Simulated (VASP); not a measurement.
# LaMg (Pm-3m) in VASP: further runs

The runs below take LaMg through single point, with r2SCAN.

Everything below comes from runs of VASP 6.6.1. Logs are shortened: lines on timing, memory, paths and dates and some standing lists are left out, and cuts for length are marked.

## 1. The cell of the first run

It takes space group Pm-3m (No. 221, cubic). The conventional cell has a = 3.718 Å, b = 3.718 Å, c = 3.718 Å, α = 90.00°, β = 90.00°, γ = 90.00°. Within 4.2 Å of La (site symmetry m-3m) lie 8 Mg at 3.22 Å and 6 La at 3.72 Å. Within 4.2 Å of Mg (site symmetry m-3m) lie 8 La at 3.22 Å and 6 Mg at 3.72 Å.

## 2. Single point, r2SCAN

POSCAR reads:

```
LaMg
1.0
    3.7175635549      0.0000000000      0.0000000000
    0.0000000000      3.7175635549      0.0000000000
    0.0000000000      0.0000000000      3.7175635549
La Mg
1 1
Direct
    0.5000000000      0.5000000000      0.5000000000
    0.0000000000      0.0000000000      0.0000000000
```

INCAR.step1 reads:

```
ALGO = Normal ; EDIFF = 1E-4
ENCUT = 520 ; GGA = PE
ISMEAR = 1 ; LASPH = T
LCHARG = F ; LREAL = F
LWAVE = T ; NBANDS = 14
NELM = 60 ; PREC = Accurate
SIGMA = 0.1
```

INCAR.step2 reads:

```
ALGO = Normal ; EDIFF = 1E-6
ENCUT = 520 ; ISIF = 2
ISMEAR = 1 ; ISTART = 1
LASPH = T ; LCHARG = T
LELF = T ; LMIXTAU = T
LREAL = F ; LVHAR = T
LWAVE = F ; METAGGA = R2SCAN
NBANDS = 14 ; NELM = 60
PREC = Accurate ; SIGMA = 0.1
```

KPOINTS reads:

```
k-points
0
Gamma
  6 6 6
```

Potentials or basis: VASP PAW PBE potentials, release 64 (La, Mg).

Launch:

```console
$ cat potpaw_PBE.64/La/POTCAR potpaw_PBE.64/Mg/POTCAR > POTCAR
$ cp INCAR.step1 INCAR
$ mpirun -np 1 vasp_std > vasp.out
$ cp INCAR.step2 INCAR
$ mpirun -np 1 vasp_std > vasp.out
```

OUTCAR:

```text
EDIFF = 1E-6
   ENCUT = 520
   ISIF = 2
   ISMEAR = 1
   ISTART = 1
   LASPH = T
   LREAL = F
   METAGGA = R2SCAN
   NELM = 60
   PREC = Accurate

 ion  position               nearest neighbor table
   1  0.500  0.500  0.500-   2 3.22   2 3.22   2 3.22   2 3.22   2 3.22   2 3.22   2 3.22   2 3.22

   2  0.000  0.000  0.000-   1 3.22   1 3.22   1 3.22   1 3.22   1 3.22   1 3.22   1 3.22   1 3.22

  LATTYP: Found a simple cubic cell.
 ALAT       =     3.7175635549

  Lattice vectors:

 A1 = (   3.7175635549,   0.0000000000,   0.0000000000)
 A2 = (   0.0000000000,   3.7175635549,   0.0000000000)
 A3 = (   0.0000000000,   0.0000000000,   3.7175635549)

Analysis of symmetry for initial positions (statically):
=====================================================================
 Subroutine PRICEL returns:
 Original cell was already a primitive cell.

 Routine SETGRP: Setting up the symmetry group for a
 simple cubic supercell.

 Subroutine GETGRP returns: Found 48 space group operations
 (whereof 48 operations were pure point group operations)
 out of a pool of 48 trial point group operations.

The static configuration has the point symmetry O_h .

Analysis of symmetry for dynamics (positions and initial velocities):
=====================================================================
 Subroutine PRICEL returns:
 Original cell was already a primitive cell.

 Routine SETGRP: Setting up the symmetry group for a
 simple cubic supercell.

 Subroutine GETGRP returns: Found 48 space group operations
 (whereof 48 operations were pure point group operations)
 out of a pool of 48 trial point group operations.

The dynamic configuration has the point symmetry O_h .

 Subroutine INISYM returns: Found 48 space group operations
 (whereof 48 operations are pure point group operations),
 and found     1 'primitive' translations

----------------------------------------------------------------------------------------

                                     Primitive cell

  volume of cell :      51.3778

  direct lattice vectors                    reciprocal lattice vectors
     3.717563555  0.000000000  0.000000000     0.268993384  0.000000000  0.000000000
     0.000000000  3.717563555  0.000000000     0.000000000  0.268993384  0.000000000
     0.000000000  0.000000000  3.717563555     0.000000000  0.000000000  0.268993384

  length of vectors
     3.717563555  3.717563555  3.717563555     0.268993384  0.268993384  0.268993384

  position of ions in fractional coordinates (direct lattice)
     0.500000000  0.500000000  0.500000000
     0.000000000  0.000000000  0.000000000

  ion indices of the primitive-cell ions
   primitive index   ion index
                 1           1
                 2           2

----------------------------------------------------------------------------------------

 KPOINTS: k-points

Automatic generation of k-mesh.
 Grid dimensions read from file:
 generate k-points for:    6    6    6

 Generating k-lattice:

  Cartesian coordinates                     Fractional coordinates (reciprocal lattice)
     0.044832231  0.000000000  0.000000000     0.166666667  0.000000000  0.000000000
     0.000000000  0.044832231  0.000000000     0.000000000  0.166666667  0.000000000
     0.000000000  0.000000000  0.044832231     0.000000000  0.000000000  0.166666667

  Length of vectors
     0.044832231  0.044832231  0.044832231

  Shift w.r.t. Gamma in fractional coordinates (k-lattice)
     0.000000000  0.000000000  0.000000000

 Subroutine IBZKPT returns following result:
 ===========================================

 Found     20 irreducible k-points:

 Following reciprocal coordinates:
            Coordinates               Weight
  0.000000  0.000000  0.000000      1.000000
  0.166667  0.000000  0.000000      6.000000
  0.333333  0.000000  0.000000      6.000000
  0.500000  0.000000  0.000000      3.000000
  0.166667  0.166667  0.000000     12.000000
  0.333333  0.166667  0.000000     24.000000
[... 12 lines left out ...]
  0.500000  0.500000  0.333333      6.000000
  0.500000  0.500000  0.500000      1.000000
   k-points           NKPTS =     20   k-points in BZ     NKDIM =     20   number of bands    NBANDS=     14
   number of dos      NEDOS =    301   number of ions     NIONS =      2
   total plane-waves  NPLWV =  21952
   dimension x,y,z NGX =    28 NGY =   28 NGZ =   28
   dimension x,y,z NGXF=    56 NGYF=   56 NGZF=   56
   ions per type =               1   1
   NGX,Y,Z   is equivalent  to a cutoff of  12.52, 12.52, 12.52 a.u.
   NGXF,Y,Z  is equivalent  to a cutoff of  25.04, 25.04, 25.04 a.u.
 SYSTEM =  unknown system
   PREC   = accura    normal or accurate (medium, high low for compatibility)
   ISTART =      1    job   : 0-new  1-cont  2-samecut
   ICHARG =      0    charge: 1-file 2-atom 10-const
   ISPIN  =      1    spin polarized calculation?
   LNONCOLLINEAR =      F non collinear calculations
   LSORBIT =      F    spin-orbit coupling
   LASPH  =      T    aspherical Exc in radial PAW
   ENCUT  =  520.0 eV  38.22 Ry    6.18 a.u.   6.91  6.91  6.91*2*pi/ulx,y,z
   NELM   =     60;   NELMIN=  2; NELMDL=  0     # of ELM steps
   EDIFF  = 0.1E-05   stopping-criterion for ELM
   LREAL  =      F    real-space projection
   EDIFFG = 0.1E-04   stopping-criterion for IOM
   NSW    =      0    number of steps for IOM
   IBRION =     -1    ionic relax: 0-MD 1-quasi-New 2-CG
   NFREE  =      0    steps in history (QN), initial steepest desc. (CG)
   ISIF   =      2    stress and relaxation
   ISYM   =      2    0-nonsym 1-usesym 2-fastsym
   POTIM  = 0.5000    time-step for ionic-motion
   TEBEG  =    0.0;   TEEND  =   0.0 temperature during run
   PSTRESS=    0.0 pullay stress
   NELECT =      13.0000    total number of electrons
   NUPDOWN=      -1.0000    fix difference up-down
   EMIN   =  10.00;   EMAX   =-10.00  energy-range for DOS
   EFERMI =   0.00;   METHOD = LEGACY
   ISMEAR =     1;   SIGMA  =   0.10  broadening in eV -4-tet -1-fermi 0-gaus
   EFERMI_NEDOS =   21; number of points for ismear=-14 and -15
   IALGO  =     38    algorithm
   IMIX   =      4    mixing-type and parameters
     AMIX     =   0.40;   BMIX     =  1.00
     AMIX_MAG =   1.60;   BMIX_MAG =  1.00
  volume/ion in A,a.u.               =      25.69       173.36
  Fermi-wavevector in a.u.,A,eV,Ry     =   1.035454  1.956725 14.587695  1.072165
  Thomas-Fermi vector in A             =   2.169798
   LORBIT       =      0    0 simple, 1 ext, 2 COOP (PROOUT), +10 PAW based schemes
   METAGGA = R2SCAN    functional components
   LHFCALC =     F    Hartree Fock is set to
   AEXX    =    0.0000 exact exchange contribution
   IVDW    =     0    specifies the selected vdW correction
   LEPSILON=     F    determine dielectric tensor
   LRPA    =     F    only Hartree local field effects (RPA)
 non-spin polarized calculation
 Methfessel and Paxton  Order N= 1 SIGMA  =   0.10
  energy-cutoff  :      520.00
  volume of cell :       51.38
 maximum number of plane-waves:      1409
 NGX is ok and might be reduce to    28
   NGX = 13   NGY = 13   NGZ = 13

 number of electron      12.9999997 magnetization

 Free energy of the ion-electron system (eV)
  ---------------------------------------------------
  ext. energy  EPLUGINS =         0.00000000
  ---------------------------------------------------
  free energy    TOTEN  =       -33.81339834 eV

  energy without entropy =      -33.80675432  energy(sigma->0) =      -33.81118367

 E-fermi :   6.9542     XC(G=0): -10.4203

 val. band max:        6.9240459546   @ k =   0.3333   0.0000   0.0000
 cond. band min:       6.9710929062   @ k =   0.3333   0.3333   0.1667
 fundamental gap:      0.0470469517
 Fermi energy:         6.9541975215

 k-point     1 :       0.0000    0.0000    0.0000
  band No.  band energies     occupation
      1     -26.6280      2.00000
      2      -9.5788      2.00000
      3      -9.5788      2.00000
      4      -9.5788      2.00000
      5       1.7748      2.00000
      6       6.2144      2.00000
      7       6.2144      2.00000
      8       9.5162      0.00000
      9       9.5162      0.00000
     10       9.5162      0.00000
     11       9.6290      0.00000
     12       9.6290      0.00000
     13       9.6290      0.00000
     14       9.9579      0.00000

 k-point     2 :       0.1667    0.0000    0.0000
  band No.  band energies     occupation
      1     -26.6071      2.00000
      2      -9.8360      2.00000
      3      -9.5552      2.00000
      4      -9.5552      2.00000
      5       2.2587      2.00000
      6       6.4137      2.00000
      7       6.5161      2.00000
      8       9.3113      0.00000
      9       9.4094      0.00000
     10       9.4094      0.00000
     11       9.5280      0.00000
     12       9.6245      0.00000
     13       9.6245      0.00000
     14       9.9185      0.00000

 k-point     3 :       0.3333    0.0000    0.0000
  band No.  band energies     occupation
      1     -26.5649      2.00000
      2     -10.3079      2.00000
      3      -9.5073      2.00000
      4      -9.5073      2.00000
      5       3.4203      2.00000
      6       6.3507      2.00000
      7       6.9240      1.48552
      8       8.9191     -0.00000
      9       8.9191     -0.00000
     10       9.2124      0.00000
     11       9.3038      0.00000
     12       9.6404      0.00000
     13       9.6404      0.00000
     14       9.8502      0.00000
[... 256 lines left out ...]
 k-point    19 :       0.5000    0.5000    0.3333
  band No.  band energies     occupation
      1     -26.4058      2.00000
      2     -10.2426      2.00000
      3     -10.2426      2.00000
      4     -10.0143      2.00000
      5       4.4674      2.00000
      6       5.4133      2.00000
      7       5.4133      2.00000
      8       8.4947     -0.00000
      9       9.4996      0.00000
     10       9.6816      0.00000
     11       9.6816      0.00000
     12       9.9713      0.00000
     13       9.9713      0.00000
     14      10.0003      0.00000

 k-point    20 :       0.5000    0.5000    0.5000
  band No.  band energies     occupation
      1     -26.3862      2.00000
      2     -10.2058      2.00000
      3     -10.2058      2.00000
      4     -10.2058      2.00000
      5       4.9453      2.00000
      6       4.9453      2.00000
      7       4.9453      2.00000
      8       7.8517     -0.00000
      9       9.6982      0.00000
     10       9.6982      0.00000
     11       9.6982      0.00000
     12       9.9852      0.00000
     13       9.9852      0.00000
     14       9.9852      0.00000

------------------------ aborting loop because EDIFF is reached ----------------------------------------

  FORCE on cell =-STRESS in cart. coord.  units (eV):
  Direction    XX          YY          ZZ          XY          YZ          ZX
  --------------------------------------------------------------------------------------
  -------------------------------------------------------------------------------------
  Total        3.1474836      3.1474836      3.1474836      0.0000000      0.0000000      0.0000000
  in kB       98.1519327     98.1519327     98.1519327      0.0000000      0.0000000      0.0000000
  external PRESSURE =      98.1519327 kB  Pullay stress =       0.0000000 kB

 VOLUME and BASIS-vectors are now :
 -----------------------------------------------------------------------------
  energy-cutoff  :      520.00
  volume of cell :       51.38
      direct lattice vectors                 reciprocal lattice vectors
     3.717563555  0.000000000  0.000000000     0.268993384  0.000000000  0.000000000
     0.000000000  3.717563555  0.000000000     0.000000000  0.268993384  0.000000000
     0.000000000  0.000000000  3.717563555     0.000000000  0.000000000  0.268993384

 POSITION                                       TOTAL-FORCE (eV/Angst)
 -----------------------------------------------------------------------------------
      1.85878      1.85878      1.85878         0.000000      0.000000      0.000000
      0.00000      0.00000      0.00000         0.000000      0.000000      0.000000
 -----------------------------------------------------------------------------------
    total drift:                               -0.000000      0.000000      0.000000

  FREE ENERGIE OF THE ION-ELECTRON SYSTEM (eV)
  ---------------------------------------------------
  free  energy   TOTEN  =       -33.8133983438 eV

  energy  without entropy=      -33.8067543213  energy(sigma->0) =      -33.81118367
```

It took 3.1 min on 1 thread of AMD EPYC 9R45 (Zen 5), shared host; peak memory 0.16 GiB.

Results:

```
Free energy            : -33.8134 eV
Pressure               : 9.8 GPa
Band gap on the k mesh : zero (an odd number of electrons rules out a gap without spin polarisation)
```

Levels at points of the mesh, in eV from the Fermi level:
| k point | band 4 | band 5 | band 6 | band 7 | band 8 | band 9 | band 10 | band 11 |
| --- | --- | --- | --- | --- | --- | --- | --- | --- |
| (0.00, 0.00, 0.00) | -16.53 | -5.18 | -0.74 | -0.74 | 2.56 | 2.56 | 2.56 | 2.67 |
| (0.50, 0.00, 0.00) | -16.44 | -2.37 | -1.64 | 0.35 | 1.64 | 1.64 | 1.97 | 2.59 |
| (0.50, 0.50, 0.00) | -16.34 | -3.37 | 0.16 | 1.03 | 1.03 | 2.47 | 2.47 | 2.57 |
| (0.50, 0.50, 0.50) | -17.16 | -2.01 | -2.01 | -2.01 | 0.90 | 2.74 | 2.74 | 2.74 |

Caveat: the cell stands under pressure; the PAW data sets were made with another functional, which shifts forces and pressure a little; spin-orbit coupling is left out, which moves the levels of the heavy elements.

(Part 1 of 2 ends here.)

The gap in the log of VASP goes by the Fermi energy; the results here count the filled bands.